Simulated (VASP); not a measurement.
# Rb2Te: band edges, masses and strain, part 9 of 9

Wanted: where the band edges of Rb2Te lie, how heavy the carriers are and how strain moves the gap. The start is a computed cell from the Materials Project.

VASP 6.6.1, plane waves and PAW; the level of theory is named at each step.

So far, least gap on mesh and path (eV): step 3 (bands on a dense mesh) 1.66; step 8 (bands on the mesh of the strain series) 1.66; step 10 (bands of the strained cell, strain hydrostatic -0.5 %) 1.68; step 12 (bands of the strained cell, strain hydrostatic 0.5 %) 1.64; step 16 (bands of the strained cell, strain along x 0.5 %) 1.65.

**19. Bands with HSE06**

This step: HSE06; plane waves and PAW (Rb_sv, Te) (VASP 6.6.1).

A quarter of screened exact exchange corrects much of the semilocal gap error; its cost forces a coarser mesh.

INCAR reads:

```
SYSTEM = Rb2Te
PREC = Accurate
ENCUT = 400
EDIFF = 1E-06
NELM = 100
ISMEAR = 0
SIGMA = 0.02
LREAL = .FALSE.
ALGO = Normal
LHFCALC = .TRUE.
AEXX = 0.25
GGA = PE
HFSCREEN = 0.2
LASPH = .TRUE.
NBANDS = 18
PRECFOCK = Fast
LORBIT = 11
LWAVE = .FALSE.
LCHARG = .FALSE.
KPAR = 4
ISIF = 2
```

POSCAR reads:

```
Rb2Te
1.0
    0.0000000000      4.2811040000      4.2811040000
    4.2811040000      0.0000000000      4.2811040000
    4.2811040000      4.2811040000      0.0000000000
Rb Te
2 1
Direct
    0.2500000000      0.2500000000      0.2500000000
    0.7500000000      0.7500000000      0.7500000000
    0.0000000000      0.0000000000      0.0000000000
```

KPOINTS reads:

```
Automatic mesh
0
Gamma
4 4 4
0 0 0
```

KPOINTS_OPT reads:

```
Line mode
8
Line-mode
Reciprocal
  0.00000000   0.00000000   0.00000000 GAMMA
  0.50000000   0.00000000   0.50000000 X

  0.50000000   0.00000000   0.50000000 X
  0.50000000   0.25000000   0.75000000 W

  0.50000000   0.25000000   0.75000000 W
  0.37500000   0.37500000   0.75000000 K

  0.37500000   0.37500000   0.75000000 K
  0.00000000   0.00000000   0.00000000 GAMMA

  0.00000000   0.00000000   0.00000000 GAMMA
  0.50000000   0.50000000   0.50000000 L

  0.50000000   0.50000000   0.50000000 L
  0.62500000   0.25000000   0.62500000 U

  0.62500000   0.25000000   0.62500000 U
  0.50000000   0.25000000   0.75000000 W

  0.50000000   0.25000000   0.75000000 W
  0.50000000   0.50000000   0.50000000 L

  0.50000000   0.50000000   0.50000000 L
  0.37500000   0.37500000   0.75000000 K

  0.62500000   0.25000000   0.62500000 U
  0.50000000   0.00000000   0.50000000 X
```

PAW data sets: Rb_sv and Te (LDA family, release 64).

The WAVECAR or CHGCAR of an earlier step is read.

On the command line:

```console
$ mpirun -np 4 vasp_std
```

Output:

```text
[banner, memory and clock lines left out]
running    4 mpi-ranks, on    1 nodes
 distrk:  each k-point on    1 cores,    4 groups
 distr:  one band on    1 cores,    1 groups

 POSCAR found type information on POSCAR RbTe
 POSCAR found :  2 types and       3 ions
 [... a notice as in an earlier step ...]

 LDA part: xc-table for (Slater+PW92), standard interpolation
 found WAVECAR, reading the header
 POSCAR, INCAR and KPOINTS ok, starting setup
 FFT: planning ... GRIDC
 FFT: planning ... GRID_SOFT
 FFT: planning ... GRID
 reading WAVECAR
 the WAVECAR file was read successfully
 initial charge from wavefunction
 entering main loop
       N       E                     dE             d eps       ncg     rms          rms(c)
DAV:   1    -0.932814049319E+01   -0.93281E+01   -0.11832E+00   290   0.689E+00    0.948E+00
DAV:   2    -0.933498261579E+01   -0.68421E-02   -0.30616E-02   414   0.845E-01    0.627E+00
DAV:   3    -0.933439762234E+01    0.58499E-03   -0.17115E-03   424   0.195E-01    0.368E+00
DAV:   4    -0.933424186060E+01    0.15576E-03   -0.58046E-04   426   0.112E-01    0.220E+00
DAV:   5    -0.933422537690E+01    0.16484E-04   -0.15074E-04   406   0.624E-02    0.131E+00
DAV:   6    -0.933423374551E+01   -0.83686E-05   -0.34745E-05   374   0.363E-02    0.780E-01
DAV:   7    -0.933424311259E+01   -0.93671E-05   -0.11534E-05   306   0.220E-02    0.461E-01
DAV:   8    -0.933425211760E+01   -0.90050E-05   -0.48951E-06   246   0.145E-02    0.273E-01
DAV:   9    -0.933425770988E+01   -0.55923E-05   -0.31291E-06   238   0.111E-02    0.159E-01
DAV:  10    -0.933426179887E+01   -0.40890E-05   -0.16275E-06   246   0.725E-03    0.935E-02
DAV:  11    -0.933426448665E+01   -0.26878E-05   -0.10055E-06   240   0.520E-03    0.549E-02
DAV:  12    -0.933426619902E+01   -0.17124E-05   -0.60382E-07   230   0.384E-03    0.323E-02
DAV:  13    -0.933426726476E+01   -0.10657E-05   -0.37772E-07   230   0.283E-03    0.191E-02
DAV:  14    -0.933426793678E+01   -0.67202E-06   -0.23323E-07   224   0.219E-03
   1 F= -.93342679E+01 E0= -.93342679E+01  d E =-.398800E-13
 Start KPOINTS_OPT (optional k-point list driver)
k-point batch [1-8\80]
       N       E                     dE             ncg
DAV:   1    -0.115258873810E+04   -0.32566E+04      288
DAV:   2    -0.215250018368E+04   -0.99991E+03      314
DAV:   3    -0.227338178104E+04   -0.12088E+03      464
DAV:   4    -0.227737187550E+04   -0.39901E+01      404
DAV:   5    -0.227750792271E+04   -0.13605E+00      488
DAV:   6    -0.227751023256E+04   -0.23099E-02      416
DAV:   7    -0.227751026597E+04   -0.33407E-04      476
DAV:   8    -0.227751026654E+04   -0.56992E-06      330
[...]
k-point batch [73-80\80]
       N       E                     dE             ncg
DAV:   1    -0.105785139386E+04   -0.53494E+04      288
DAV:   2    -0.213708042563E+04   -0.10792E+04      312
DAV:   3    -0.226979870029E+04   -0.13272E+03      448
DAV:   4    -0.227788541841E+04   -0.80867E+01      456
DAV:   5    -0.227811681257E+04   -0.23139E+00      432
DAV:   6    -0.227812495602E+04   -0.81434E-02      440
DAV:   7    -0.227812510529E+04   -0.14927E-03      408
DAV:   8    -0.227812510774E+04   -0.24507E-05      364
DAV:   9    -0.227812510781E+04   -0.70193E-07      316
```

Elapsed: 12 min, on 4 MPI ranks of Intel Xeon 6975P-C (Granite Rapids), shared host; peak memory 1.5 GiB; 40 min of CPU time.

OUTCAR, selected parts (step 19):

```text
   k-points           NKPTS =      8   k-points in BZ     NKDIM =     64   number of bands    NBANDS=     18

   NELECT =      24.0000    total number of electrons

  exchange ACFDT corr.  =         0.00000000  see jH, gK, PRB 81, 115126

 E-fermi :  -0.4951

 k-point     1 :       0.0000    0.0000    0.0000
  band No.  band energies     occupation
    ...
      8     -11.9004      2.00000
      9      -9.8772      2.00000
     10      -0.7823      2.00000
     11      -0.7823      2.00000
     12      -0.7823      2.00000
     13       2.0607      0.00000
     14       4.7232      0.00000
     15       4.7232      0.00000
     16       6.7408      0.00000
     17       6.7408      0.00000
    ...

  Total       -0.0702750     -0.0702750     -0.0702750      0.0000000     -0.0000000      0.0000000
  in kB       -0.7174874     -0.7174874     -0.7174874      0.0000000     -0.0000000      0.0000000
  external PRESSURE =      -0.7174874 kB  Pullay stress =       0.0000000 kB

 POSITION                                       TOTAL-FORCE (eV/Angst)
 -----------------------------------------------------------------------------------
      2.14055      2.14055      2.14055        -0.000000     -0.000000     -0.000000
      6.42166      6.42166      6.42166         0.000000      0.000000      0.000000
      0.00000      0.00000      0.00000        -0.000000      0.000000     -0.000000
 -----------------------------------------------------------------------------------
    total drift:                                0.000000      0.000000      0.000000

  FREE ENERGIE OF THE ION-ELECTRON SYSTEM (eV)
  ---------------------------------------------------
  free  energy   TOTEN  =        -9.3342679368 eV

  energy  without entropy=       -9.3342679368  energy(sigma->0) =       -9.33426794

[... 7 parts as in an earlier step ...]

[... 9 further parts left out ...]
```

The k-mesh is coarse for exact exchange; levels may shift by about 0.1 eV on a finer one.

This step gave:

```yaml
free_energy_toten: -9.334 eV
fermi_energy: -0.4951 eV
pressure: -0.07175 GPa
least_gap_on_mesh_and_path: 2.654 eV
least_direct_gap_on_mesh_and_path: 2.843 eV
valence_top_at_k: 0.5, 0, 0.5
```

The electronic bands at the labelled points (eV, zero at the valence-band top; v1 is the highest filled band, c1 the lowest empty one):

| point | v3 | v2 | v1 | c1 | c2 | c3 | c4 |
| --- | --- | --- | --- | --- | --- | --- | --- |
| Γ | -0.19 | -0.19 | -0.19 | 2.65 | 5.32 | 5.32 | 7.33 |
| 0.57 of the way | -0.61 | -0.07 | -0.07 | 4.02 | 4.90 | 5.65 | 5.84 |
| X | -0.76 | 0.00 | 0.00 | 3.76 | 4.86 | 6.40 | 6.59 |
| 0.43 of the way | -0.68 | -0.09 | 0.00 | 3.83 | 4.99 | 6.19 | 6.58 |
| W | -0.39 | -0.39 | -0.01 | 3.95 | 5.48 | 5.48 | 6.28 |
| 0.57 of the way | -0.53 | -0.25 | -0.01 | 3.95 | 5.19 | 5.87 | 6.31 |
| K | -0.56 | -0.21 | -0.02 | 3.96 | 5.11 | 6.09 | 6.32 |
| 0.43 of the way | -0.48 | -0.18 | -0.10 | 4.16 | 5.12 | 5.43 | 6.14 |
| Γ | -0.19 | -0.19 | -0.19 | 2.65 | 5.32 | 5.32 | 7.33 |
| 0.43 of the way | -0.40 | -0.14 | -0.14 | 3.39 | 5.37 | 5.37 | 6.43 |
| L | -0.59 | -0.07 | -0.07 | 4.62 | 4.93 | 5.57 | 5.57 |
| 0.57 of the way | -0.50 | -0.23 | -0.04 | 4.29 | 5.06 | 5.80 | 5.84 |
| U | -0.56 | -0.21 | -0.02 | 3.96 | 5.11 | 6.09 | 6.32 |
| 0.43 of the way | -0.53 | -0.25 | -0.01 | 3.95 | 5.19 | 5.87 | 6.31 |
| W | -0.39 | -0.39 | -0.01 | 3.95 | 5.48 | 5.48 | 6.28 |
| 0.43 of the way | -0.47 | -0.28 | -0.04 | 4.20 | 5.19 | 5.69 | 5.92 |
| L | -0.59 | -0.07 | -0.07 | 4.62 | 4.93 | 5.57 | 5.57 |
| 0.43 of the way | -0.53 | -0.18 | -0.06 | 4.47 | 4.91 | 5.72 | 5.80 |
| K | -0.56 | -0.21 | -0.02 | 3.96 | 5.11 | 6.09 | 6.32 |
| jump to U | -0.56 | -0.21 | -0.02 | 3.96 | 5.11 | 6.09 | 6.32 |
| 0.43 of the way | -0.69 | -0.08 | -0.01 | 3.83 | 4.96 | 6.34 | 6.43 |
| X | -0.76 | 0.00 | 0.00 | 3.76 | 4.86 | 6.40 | 6.59 |

Of the projections kept (Rb, Te), the largest for each band there; the rest of the weight can lie on other orbitals:

| point | v3 | v2 | v1 | c1 | c2 | c3 | c4 |
| --- | --- | --- | --- | --- | --- | --- | --- |
| Γ | Te 0.95 | Te 0.94 | Te 0.95 | Te 0.54 | Rb 0.89 | Rb 0.89 | Rb 0.63 |
| X | Te 0.93 | Te 0.92 | Te 0.92 | Rb 0.88 | Rb 0.86 | Rb 1.00 | Te 0.70 |
| W | Te 0.92 | Te 0.92 | Te 0.92 | Rb 0.80 | Rb 0.64 | Rb 0.64 | Rb 0.81 |
| K | Te 0.92 | Te 0.91 | Te 0.92 | Rb 0.79 | Rb 0.71 | Te 0.55 | Rb 0.83 |
| Γ | Te 0.95 | Te 0.94 | Te 0.95 | Te 0.54 | Rb 0.89 | Rb 0.89 | Rb 0.63 |
| L | Te 0.90 | Te 0.93 | Te 0.93 | Rb 0.64 | Te 0.62 | Rb 0.85 | Rb 0.85 |

The electronic bands as a text plot (rows in eV, shown from -0.8 to 5.5 only):

```
    5.4 |+++   +     ++     ++++++++++++         ++++
    5.1 |  +   +    +  +++++++          +    ++++          ++++
    4.9 |   +++ ++++                     ++++        ++++++    ++
    4.6 |                                +++          ++++
    4.4 |                  +            +   +        +    ++
    4.1 |    +++          + ++         +     ++    ++       ++
    3.8 |       ++++++++++            +        ++++           +++
    3.6 |   +                 +
    3.3 |                      +     +
    3.0 |  +                        +
    2.8 |++                     ++++
    2.5 |
    2.3 |
    2.0 |
    1.7 |
    1.5 |
    1.2 |
    0.9 |
    0.7 |
    0.4 |
    0.2 |
   -0.1 |********************************************************
   -0.4 | ***        ***  ********  ***      ** *****       **
   -0.6 |    ********  ***             ****** ***    ******* ****
         Γ       X    W  K        Γ      L     U  W     L   K|U X
```

At this level the gap is 2.65 eV.

**20. Results**

- gap, LDA: 1.66 eV
- gap with spin-orbit coupling: 1.48 eV
- gap, HSE06 without spin-orbit coupling: 2.65 eV
- electron masses, over edge bands and x, y, z, with spin-orbit coupling: 0.28 to 0.28 electron masses
- hole masses, over edge bands and x, y, z, with spin-orbit coupling: 1.6 to 4.5 electron masses
- mean electronic dielectric constant: 3.57

In words: In this Fm-3m structure, which need not be the stable phase, the LDA gap is 1.66 eV and indirect; the smallest direct gap is 1.87 eV. Spin-orbit coupling changes the gap by -0.19 eV. HSE06, on a coarser mesh, gives 2.65 eV, 0.99 eV more. The two step lengths give masses within 1 % of each other, so the edges are near parabolic along x, y and z; other directions were not tested. The strain series leaves spin-orbit coupling out, which changes how the degenerate top splits under uniaxial strain, so those slopes would differ with it. Stretching all axes by 0.5 % moves the gap by -22 meV. Where a small direct gap sets a mass, a semilocal functional that makes the gap too small makes the mass too light; phonons, excitons and temperature are left out.

[Lines on the potential files, build, host, timing and source positions are cut from VASP's logs without a mark.]

[Logs are printed without paths, hosts, clocks, repeated set-up lines and the standing remarks that a program may print on its own settings, such as how far it seeks lower states.]

[Hosts, paths, dates, database ids (printed as entryN), source tags and the programs' standing remarks are cut or masked in the printed files.]

[In band tables of VASP the shares of atoms and orbitals are scaled to a sum of 1 inside the atoms' spheres.]
